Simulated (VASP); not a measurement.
# Sn3Bi (Pm-3m) in VASP: further runs

Runs on Sn3Bi. Level: r2SCAN. Tasks: single point.

Program: VASP 6.6.1. These are calculated values, not measurements. Logs are shortened: lines on timing, memory, paths and dates and some standing lists are left out, and cuts for length are marked.

### Step 1. The cell of the first run

It takes space group Pm-3m (No. 221, cubic). Conventional cell: a = 4.800 Å, b = 4.800 Å, c = 4.800 Å, α = 90.00°, β = 90.00°, γ = 90.00°. Sn (site symmetry 4/mmm) has 8 Sn at 3.39 Å and 4 Bi at 3.39 Å within 4.5 Å. Within 4.5 Å of Bi (site symmetry m-3m) lie 12 Sn at 3.39 Å.

### Step 2. Single point, r2SCAN (27.65 Å³/atom)

Input file POSCAR:

```
Sn3Bi
1.0
    4.8003793139      0.0000000000      0.0000000000
    0.0000000000      4.8003793139      0.0000000000
    0.0000000000      0.0000000000      4.8003793139
Sn Bi
3 1
Direct
    0.0000000000      0.5000000000      0.5000000000
    0.5000000000      0.0000000000      0.5000000000
    0.5000000000      0.5000000000      0.0000000000
    0.0000000000      0.0000000000      0.0000000000
```

Input file INCAR.step1:

```
SYSTEM = Sn3Bi
PREC     = Accurate       ! precision mode
ENCUT    = 520            ! plane-wave cutoff, eV
ISMEAR   = 0              ! smearing method
SIGMA    = 0.1            ! smearing width, eV
LREAL    = .FALSE.        ! projectors in reciprocal space
LASPH    = .TRUE.         ! aspherical terms in the spheres
NELM     = 60             ! most SCF steps
NBANDS   = 36             ! bands
GGA      = PE             ! functional
ALGO     = Normal         ! electronic algorithm
EDIFF    = 1E-4           ! SCF threshold, eV
LWAVE    = .TRUE.         ! write WAVECAR
LCHARG   = .FALSE.        ! write CHGCAR
```

Input file INCAR.step2:

```
SYSTEM = Sn3Bi
PREC     = Accurate       ! precision mode
ENCUT    = 520            ! plane-wave cutoff, eV
EDIFF    = 1E-6           ! SCF threshold, eV
ISMEAR   = 0              ! smearing method
SIGMA    = 0.1            ! smearing width, eV
LREAL    = .FALSE.        ! projectors in reciprocal space
LASPH    = .TRUE.         ! aspherical terms in the spheres
NELM     = 60             ! most SCF steps
ALGO     = Normal         ! electronic algorithm
ISIF     = 2              ! what is computed and relaxed
LWAVE    = .FALSE.        ! write WAVECAR
LCHARG   = .FALSE.        ! write CHGCAR
METAGGA  = R2SCAN         ! meta-GGA
LMIXTAU  = .TRUE.       
NBANDS   = 36             ! bands
ISTART   = 1
```

Input file KPOINTS:

```
regular mesh
0
G
  10 10 10
  0 0 0
```

Potentials or basis: VASP PAW PBE potentials, release 64 (Sn_d, Bi_d).

On the command line:

```
$ cat potpaw_PBE.64/Sn_d/POTCAR potpaw_PBE.64/Bi_d/POTCAR > POTCAR
$ cp INCAR.step1 INCAR
$ mpirun -np 1 vasp_std > vasp.out
$ cp INCAR.step2 INCAR
$ mpirun -np 1 vasp_std > vasp.out
```

OUTCAR:

```text
SYSTEM = Sn3Bi
   PREC = Accurate
   ENCUT = 520
   EDIFF = 1E-6
   ISMEAR = 0
   LREAL = .FALSE.
   LASPH = .TRUE.
   NELM = 60
   ISIF = 2
   METAGGA = R2SCAN
   ISTART = 1

 ion  position               nearest neighbor table
   1  0.000  0.500  0.500-   2 3.39   3 3.39   4 3.39   3 3.39   4 3.39   2 3.39   4 3.39   4 3.39
                             2 3.39   3 3.39   3 3.39   2 3.39
   2  0.500  0.000  0.500-   1 3.39   3 3.39   4 3.39   3 3.39   4 3.39   1 3.39   3 3.39   3 3.39
                             1 3.39   4 3.39   4 3.39   1 3.39
   3  0.500  0.500  0.000-   1 3.39   2 3.39   4 3.39   1 3.39   2 3.39   2 3.39   4 3.39   2 3.39
                             1 3.39   4 3.39   1 3.39   4 3.39
   4  0.000  0.000  0.000-   1 3.39   2 3.39   3 3.39   1 3.39   2 3.39   1 3.39   3 3.39   1 3.39
                             2 3.39   3 3.39   2 3.39   3 3.39

  LATTYP: Found a simple cubic cell.
 ALAT       =     4.8003793139

  Lattice vectors:

 A1 = (   4.8003793139,   0.0000000000,   0.0000000000)
 A2 = (   0.0000000000,   4.8003793139,   0.0000000000)
 A3 = (   0.0000000000,   0.0000000000,   4.8003793139)

Analysis of symmetry for initial positions (statically):
=====================================================================
 Subroutine PRICEL returns:
 Original cell was already a primitive cell.

 Routine SETGRP: Setting up the symmetry group for a
 simple cubic supercell.

 Subroutine GETGRP returns: Found 48 space group operations
 (whereof 48 operations were pure point group operations)
 out of a pool of 48 trial point group operations.

The static configuration has the point symmetry O_h .

Analysis of symmetry for dynamics (positions and initial velocities):
=====================================================================
 Subroutine PRICEL returns:
 Original cell was already a primitive cell.

 Routine SETGRP: Setting up the symmetry group for a
 simple cubic supercell.

 Subroutine GETGRP returns: Found 48 space group operations
 (whereof 48 operations were pure point group operations)
 out of a pool of 48 trial point group operations.

The dynamic configuration has the point symmetry O_h .

 Subroutine INISYM returns: Found 48 space group operations
 (whereof 48 operations are pure point group operations),
 and found     1 'primitive' translations

----------------------------------------------------------------------------------------

                                     Primitive cell

  volume of cell :     110.6182

  direct lattice vectors                    reciprocal lattice vectors
     4.800379314  0.000000000  0.000000000     0.208316871  0.000000000  0.000000000
     0.000000000  4.800379314  0.000000000     0.000000000  0.208316871  0.000000000
     0.000000000  0.000000000  4.800379314     0.000000000  0.000000000  0.208316871

  length of vectors
     4.800379314  4.800379314  4.800379314     0.208316871  0.208316871  0.208316871

  position of ions in fractional coordinates (direct lattice)
     0.000000000  0.500000000  0.500000000
     0.500000000  0.000000000  0.500000000
     0.500000000  0.500000000  0.000000000
     0.000000000  0.000000000  0.000000000

  ion indices of the primitive-cell ions
   primitive index   ion index
                 1           1
                 2           2
                 3           3
                 4           4

----------------------------------------------------------------------------------------

 KPOINTS: regular mesh

Automatic generation of k-mesh.
 Grid dimensions read from file:
 generate k-points for:   10   10   10

 Generating k-lattice:

  Cartesian coordinates                     Fractional coordinates (reciprocal lattice)
     0.020831687  0.000000000  0.000000000     0.100000000  0.000000000  0.000000000
     0.000000000  0.020831687  0.000000000     0.000000000  0.100000000  0.000000000
     0.000000000  0.000000000  0.020831687     0.000000000  0.000000000  0.100000000

  Length of vectors
     0.020831687  0.020831687  0.020831687

  Shift w.r.t. Gamma in fractional coordinates (k-lattice)
     0.000000000  0.000000000  0.000000000

 Subroutine IBZKPT returns following result:
 ===========================================

 Found     56 irreducible k-points:

 Following reciprocal coordinates:
            Coordinates               Weight
  0.000000  0.000000  0.000000      1.000000
  0.100000  0.000000  0.000000      6.000000
  0.200000  0.000000  0.000000      6.000000
  0.300000  0.000000  0.000000      6.000000
  0.400000  0.000000  0.000000      6.000000
  0.500000  0.000000  0.000000      3.000000
[... 16 lines left out ...]
  0.200000  0.100000  0.100000     24.000000
  0.300000  0.100000  0.100000     24.000000
 [... further k-points ...]
   k-points           NKPTS =     56   k-points in BZ     NKDIM =     56   number of bands    NBANDS=     36
   number of dos      NEDOS =    301   number of ions     NIONS =      4
[... 23 lines left out ...]
   EMIN   =  10.00;   EMAX   =-10.00  energy-range for DOS
   EFERMI =   0.00;   METHOD = LEGACY
   ISMEAR =     0;   SIGMA  =   0.10  broadening in eV -4-tet -1-fermi 0-gaus
   EFERMI_NEDOS =   21; number of points for ismear=-14 and -15
   IALGO  =     38    algorithm
   IMIX   =      4    mixing-type and parameters
     AMIX     =   0.40;   BMIX     =  1.00
     AMIX_MAG =   1.60;   BMIX_MAG =  1.00
  volume/ion in A,a.u.               =      27.65       186.62
  Fermi-wavevector in a.u.,A,eV,Ry     =   1.312475  2.480217 23.437253  1.722589
  Thomas-Fermi vector in A             =   2.442864
   LORBIT       =      0    0 simple, 1 ext, 2 COOP (PROOUT), +10 PAW based schemes
   METAGGA = R2SCAN    functional components
   LHFCALC =     F    Hartree Fock is set to
   AEXX    =    0.0000 exact exchange contribution
   IVDW    =     0    specifies the selected vdW correction
   LEPSILON=     F    determine dielectric tensor
   LRPA    =     F    only Hartree local field effects (RPA)
 non-spin polarized calculation
 Gauss-broadening in eV      SIGMA  =   0.10
  energy-cutoff  :      520.00
  volume of cell :      110.62
 maximum number of plane-waves:      3016
 NGX is ok and might be reduce to    36
   NGX = 17   NGY = 17   NGZ = 17

 number of electron      57.0000066 magnetization

 Free energy of the ion-electron system (eV)
  ---------------------------------------------------
  ext. energy  EPLUGINS =         0.00000000
  ---------------------------------------------------
  free energy    TOTEN  =      -131.72624756 eV

  energy without entropy =     -131.71695428  energy(sigma->0) =     -131.72160092

 E-fermi :   8.3899     XC(G=0): -11.3254

 val. band max:        8.3737677502   @ k =   0.2000   0.2000   0.2000
 cond. band min:       8.4177764079   @ k =   0.3000   0.2000   0.2000
 fundamental gap:      0.0440086577
 Fermi energy:         8.3899103088

 k-point     1 :       0.0000    0.0000    0.0000
  band No.  band energies     occupation
      1     -15.3532      2.00000
      2     -15.3532      2.00000
      3     -15.3532      2.00000
      4     -15.3493      2.00000
      5     -15.3493      2.00000
      6     -14.0883      2.00000
[... 28 lines left out ...]
     35      14.0727      0.00000
     36      14.0727      0.00000

 k-point     2 :       0.1000    0.0000    0.0000
  band No.  band energies     occupation
      1     -15.3530      2.00000
      2     -15.3522      2.00000
      3     -15.3522      2.00000
      4     -15.3489      2.00000
      5     -15.3483      2.00000
      6     -14.0878      2.00000
[... 28 lines left out ...]
     35      14.2319      0.00000
     36      14.3447      0.00000

 k-point     3 :       0.2000    0.0000    0.0000
  band No.  band energies     occupation
      1     -15.3527      2.00000
      2     -15.3496      2.00000
      3     -15.3496      2.00000
      4     -15.3479      2.00000
      5     -15.3458      2.00000
      6     -14.0864      2.00000
[... 28 lines left out ...]
     35      14.3907      0.00000
     36      14.6606      0.00000
[... 742 lines left out ...]
 k-point    23 :       0.2000    0.1000    0.1000
  band No.  band energies     occupation
      1     -15.3511      2.00000
      2     -15.3499      2.00000
      3     -15.3491      2.00000
      4     -15.3458      2.00000
      5     -15.3447      2.00000
      6     -14.0789      2.00000
[... 28 lines left out ...]
     35      14.3447      0.00000
     36      14.7341      0.00000

 k-point    24 :       0.3000    0.1000    0.1000
  band No.  band energies     occupation
      1     -15.3507      2.00000
      2     -15.3477      2.00000
      3     -15.3464      2.00000
      4     -15.3443      2.00000
      5     -15.3417      2.00000
      6     -14.0764      2.00000
[... 28 lines left out ...]
     35      13.8380      0.00000
     36      14.5776      0.00000

 [... further k-points ...]

------------------------ aborting loop because EDIFF is reached ----------------------------------------

  FORCE on cell =-STRESS in cart. coord.  units (eV):
  Direction    XX          YY          ZZ          XY          YZ          ZX
  --------------------------------------------------------------------------------------
  -------------------------------------------------------------------------------------
  Total        1.1481702      1.1481702      1.1481702     -0.0000000     -0.0000000     -0.0000000
  in kB       16.6299204     16.6299204     16.6299204     -0.0000000     -0.0000000     -0.0000000
  external PRESSURE =      16.6299204 kB  Pullay stress =       0.0000000 kB

 VOLUME and BASIS-vectors are now :
 -----------------------------------------------------------------------------
  energy-cutoff  :      520.00
  volume of cell :      110.62
      direct lattice vectors                 reciprocal lattice vectors
     4.800379314  0.000000000  0.000000000     0.208316871  0.000000000  0.000000000
     0.000000000  4.800379314  0.000000000     0.000000000  0.208316871  0.000000000
     0.000000000  0.000000000  4.800379314     0.000000000  0.000000000  0.208316871

 POSITION                                       TOTAL-FORCE (eV/Angst)
 -----------------------------------------------------------------------------------
      0.00000      2.40019      2.40019         0.000000      0.000000      0.000000
      2.40019      0.00000      2.40019         0.000000      0.000000      0.000000
      2.40019      2.40019      0.00000         0.000000      0.000000      0.000000
      0.00000      0.00000      0.00000         0.000000      0.000000      0.000000
 -----------------------------------------------------------------------------------
    total drift:                                0.000000      0.000000      0.000000

  FREE ENERGIE OF THE ION-ELECTRON SYSTEM (eV)
  ---------------------------------------------------
  free  energy   TOTEN  =      -131.7262475636 eV

  energy  without entropy=     -131.7169542764  energy(sigma->0) =     -131.72160092
```

It took 7.2 min on 1 thread of Intel Xeon 6975P-C (Granite Rapids), shared host; peak memory 0.34 GiB.

What came out:

```
Free energy            : -131.7262 eV
Pressure               : 1.7 GPa
Band gap on the k mesh : zero (an odd number of electrons rules out a gap without spin polarisation)
```

Levels at points of the mesh, in eV from the Fermi level:
| k point | band 26 | band 27 | band 28 | band 29 | band 30 | band 31 |
| --- | --- | --- | --- | --- | --- | --- |
| (0.00, 0.00, 0.00) | -4.40 | -4.40 | 1.31 | 1.31 | 1.31 | 1.83 |
| (0.50, 0.00, 0.00) | -2.71 | -2.08 | -2.08 | -0.78 | -0.33 | 2.52 |
| (0.50, 0.50, 0.00) | -1.30 | -1.30 | -1.22 | -0.79 | -0.20 | -0.20 |
| (0.50, 0.50, 0.50) | -5.44 | -5.44 | -5.00 | 4.89 | 4.89 | 4.89 |

Caveat: the PAW data sets were made with another functional, which shifts forces and pressure a little; spin-orbit coupling is left out, which moves the levels of the heavy elements.

### Step 3. Single point, r2SCAN

This run uses another cell than the first one, of 28.51 Å³/atom.

Input file POSCAR:

```
Sn3Bi
1.0
    4.8493661597      0.0000000000      0.0000000000
    0.0000000000      4.8493661597      0.0000000000
    0.0000000000      0.0000000000      4.8493661597
Sn Bi
3 1
Direct
    0.0000000000      0.5000000000      0.5000000000
    0.5000000000      0.0000000000      0.5000000000
    0.5000000000      0.5000000000      0.0000000000
    0.0000000000      0.0000000000      0.0000000000
```

Input file INCAR.step1:

```
SYSTEM = Sn3Bi
PREC = Accurate ; ENCUT = 520
ISMEAR = 0 ; SIGMA = 0.1
LREAL = .FALSE. ; LASPH = .TRUE.
NELM = 60 ; NBANDS = 36
GGA = PE ; ALGO = Normal
EDIFF = 1E-4 ; LWAVE = .TRUE.
LCHARG = .FALSE.
```

Input file INCAR.step2:

```
SYSTEM = Sn3Bi
PREC = Accurate ; ENCUT = 520
EDIFF = 1E-6 ; ISMEAR = 0
SIGMA = 0.1 ; LREAL = .FALSE.
LASPH = .TRUE. ; NELM = 60
ALGO = Normal ; ISIF = 2
LWAVE = .FALSE. ; LCHARG = .FALSE.
METAGGA = R2SCAN ; LMIXTAU = .TRUE.
NBANDS = 36 ; ISTART = 1
```

KPOINTS is that of step 2.

Potentials or basis: VASP PAW PBE potentials, release 64 (Sn_d, Bi_d).

On the command line:

```
$ cat potpaw_PBE.64/Sn_d/POTCAR potpaw_PBE.64/Bi_d/POTCAR > POTCAR
$ cp INCAR.step1 INCAR
$ mpirun -np 1 vasp_std > vasp.out
$ cp INCAR.step2 INCAR
$ mpirun -np 1 vasp_std > vasp.out
```

It took 7.7 min on 1 thread of Intel Xeon 6975P-C (Granite Rapids), shared host; peak memory 0.35 GiB.

It converged, with:

* Free energy: -131.7448 eV
* Pressure: 0.0 GPa
* Band gap on the k mesh: zero (an odd number of electrons rules out a gap without spin polarisation)

Levels at points of the mesh, in eV from the Fermi level:
```tsv
k point	band 26	band 27	band 28	band 29	band 30	band 31
(0.00, 0.00, 0.00)	-4.25	-4.25	1.29	1.29	1.29	1.81
(0.50, 0.00, 0.00)	-2.61	-2.00	-2.00	-0.72	-0.27	2.36
(0.50, 0.50, 0.00)	-1.31	-1.31	-1.16	-0.82	-0.16	-0.16
(0.50, 0.50, 0.50)	-5.26	-5.26	-4.83	4.72	4.72	4.72
```

Caveat: the PAW data sets were made with another functional, which shifts forces and pressure a little; spin-orbit coupling is left out, which moves the levels of the heavy elements.

### Step 4. Single point, r2SCAN (29.37 Å³/atom)

This run uses another cell than the first one, of 29.37 Å³/atom.

Input file POSCAR:

```
Sn3Bi
1.0
    4.8973828088      0.0000000000      0.0000000000
    0.0000000000      4.8973828088      0.0000000000
    0.0000000000      0.0000000000      4.8973828088
Sn Bi
3 1
Direct
    0.0000000000      0.5000000000      0.5000000000
    0.5000000000      0.0000000000      0.5000000000
    0.5000000000      0.5000000000      0.0000000000
    0.0000000000      0.0000000000      0.0000000000
```

Input file INCAR.step1:

```
SYSTEM = Sn3Bi
PREC = Accurate
ENCUT = 520
ISMEAR = 0
SIGMA = 0.1
LREAL = .FALSE.
LASPH = .TRUE.
NELM = 80
NBANDS = 36
GGA = PE
ALGO = Normal
EDIFF = 1E-4
LWAVE = .TRUE.
LCHARG = .FALSE.
```

Input file INCAR.step2:

```
SYSTEM = Sn3Bi
PREC = Accurate
ENCUT = 520
EDIFF = 1E-7
ISMEAR = 0
SIGMA = 0.1
LREAL = .FALSE.
LASPH = .TRUE.
NELM = 80
ALGO = Normal
ISIF = 2
LWAVE = .FALSE.
LCHARG = .FALSE.
METAGGA = R2SCAN
LMIXTAU = .TRUE.
NBANDS = 36
ISTART = 1
```

KPOINTS is that of step 3.

On the command line:

```
$ cat potpaw_PBE.64/Sn_d/POTCAR potpaw_PBE.64/Bi_d/POTCAR > POTCAR
$ cp INCAR.step1 INCAR
$ mpirun -np 1 vasp_std > vasp.out
$ cp INCAR.step2 INCAR
$ mpirun -np 1 vasp_std > vasp.out
```

Wall time 12 min (1 thread of Oxide Virtual Turin-like, shared host); peak memory 0.32 GiB.

Results (log left out):

```yaml
Free_energy: -131.7304 eV
Pressure: -1.4 GPa
Band_gap_on_the_k_mesh: zero (an odd number of electrons rules out a gap without spin polarisation)
```

Levels at points of the mesh, in eV from the Fermi level:
```csv
k point,band 26,band 27,band 28,band 29,band 30,band 31
"(0.00, 0.00, 0.00)",-4.10,-4.10,1.27,1.27,1.27,1.79
"(0.50, 0.00, 0.00)",-2.51,-1.91,-1.91,-0.67,-0.21,2.21
"(0.50, 0.50, 0.00)",-1.32,-1.32,-1.11,-0.83,-0.12,-0.12
"(0.50, 0.50, 0.50)",-5.08,-5.08,-4.67,4.56,4.56,4.56
```

Caveat: the PAW data sets were made with another functional, which shifts forces and pressure a little; spin-orbit coupling is left out, which moves the levels of the heavy elements.

### Step 5. Single point, r2SCAN (30.22 Å³/atom)

This run uses another cell than the first one, of 30.22 Å³/atom.

Input file POSCAR:

```
Sn3Bi
1.0
    4.9444759170      0.0000000000      0.0000000000
    0.0000000000      4.9444759170      0.0000000000
    0.0000000000      0.0000000000      4.9444759170
Sn Bi
3 1
Direct
    0.0000000000      0.5000000000      0.5000000000
    0.5000000000      0.0000000000      0.5000000000
    0.5000000000      0.5000000000      0.0000000000
    0.0000000000      0.0000000000      0.0000000000
```

Input file INCAR.step1:

```
PREC = Accurate ; ENCUT = 520
ISMEAR = 0 ; SIGMA = 0.1
LREAL = F ; LASPH = T
NELM = 80 ; NBANDS = 36
GGA = PE ; ALGO = Normal
EDIFF = 1E-4 ; LWAVE = T
LCHARG = F
```

Input file INCAR.step2:

```
PREC = Accurate ; ENCUT = 520
EDIFF = 1E-6 ; ISMEAR = 0
SIGMA = 0.1 ; LREAL = F
LASPH = T ; NELM = 80
ALGO = Normal ; ISIF = 2
LWAVE = F ; LCHARG = F
METAGGA = R2SCAN ; LMIXTAU = T
NBANDS = 36 ; ISTART = 1
```

Input file KPOINTS:

```
regular mesh
0
Gamma
  10 10 10
```

On the command line:

```
$ cat potpaw_PBE.64/Sn_d/POTCAR potpaw_PBE.64/Bi_d/POTCAR > POTCAR
$ cp INCAR.step1 INCAR
$ mpirun -np 1 vasp_std > vasp.out
$ cp INCAR.step2 INCAR
$ mpirun -np 1 vasp_std > vasp.out
```

It took 15 min on 1 thread of Oxide Virtual Turin-like, shared host; peak memory 0.36 GiB.

The run converged. Its results:

```
Free energy            : -131.6891 eV
Pressure               : -2.6 GPa
Band gap on the k mesh : zero (an odd number of electrons rules out a gap without spin polarisation)
```

Levels at points of the mesh, in eV from the Fermi level:
| k point | band 24 | band 25 | band 26 | band 27 | band 28 | band 29 | band 30 | band 31 | band 32 | band 33 |
| --- | --- | --- | --- | --- | --- | --- | --- | --- | --- | --- |
| (0.00, 0.00, 0.00) | -5.31 | -3.96 | -3.96 | -3.96 | 1.24 | 1.24 | 1.24 | 1.76 | 1.76 | 1.76 |
| (0.50, 0.00, 0.00) | -5.04 | -2.42 | -2.42 | -1.83 | -1.83 | -0.62 | -0.15 | 2.07 | 2.26 | 3.05 |
| (0.50, 0.50, 0.00) | -7.88 | -1.80 | -1.33 | -1.33 | -1.06 | -0.85 | -0.09 | -0.09 | -0.08 | 4.37 |
| (0.50, 0.50, 0.50) | -7.09 | -4.91 | -4.91 | -4.91 | -4.51 | 4.41 | 4.41 | 4.41 | 5.20 | 5.20 |

Caveat: the PAW data sets were made with another functional, which shifts forces and pressure a little; spin-orbit coupling is left out, which moves the levels of the heavy elements.

### Step 6. The runs side by side

| cell | gap on the mesh (eV) | pressure (GPa) |
| --- | --- | --- |
| a = 4.800 Å, 4 atoms | none | 1.7 |
| a = 4.849 Å, 4 atoms | none | 0.0 |
| a = 4.897 Å, 4 atoms | none | -1.4 |
| a = 4.944 Å, 4 atoms | none | -2.6 |

Alike in all rows: task single point; level r2SCAN; potentials or basis VASP PAW PBE potentials, release 64 (Sn_d, Bi_d); no spin polarisation; k mesh 10 × 10 × 10; cutoff (eV) 520; smearing gaussian 0.1 eV.

Caveats: the PAW data sets were made with another functional, which shifts forces and pressure a little; spin-orbit coupling is left out, which moves the levels of the heavy elements.

Absolute energies hang on the potentials; compare differences alone.

The gap in the log of VASP goes by the Fermi energy; the results here count the filled bands.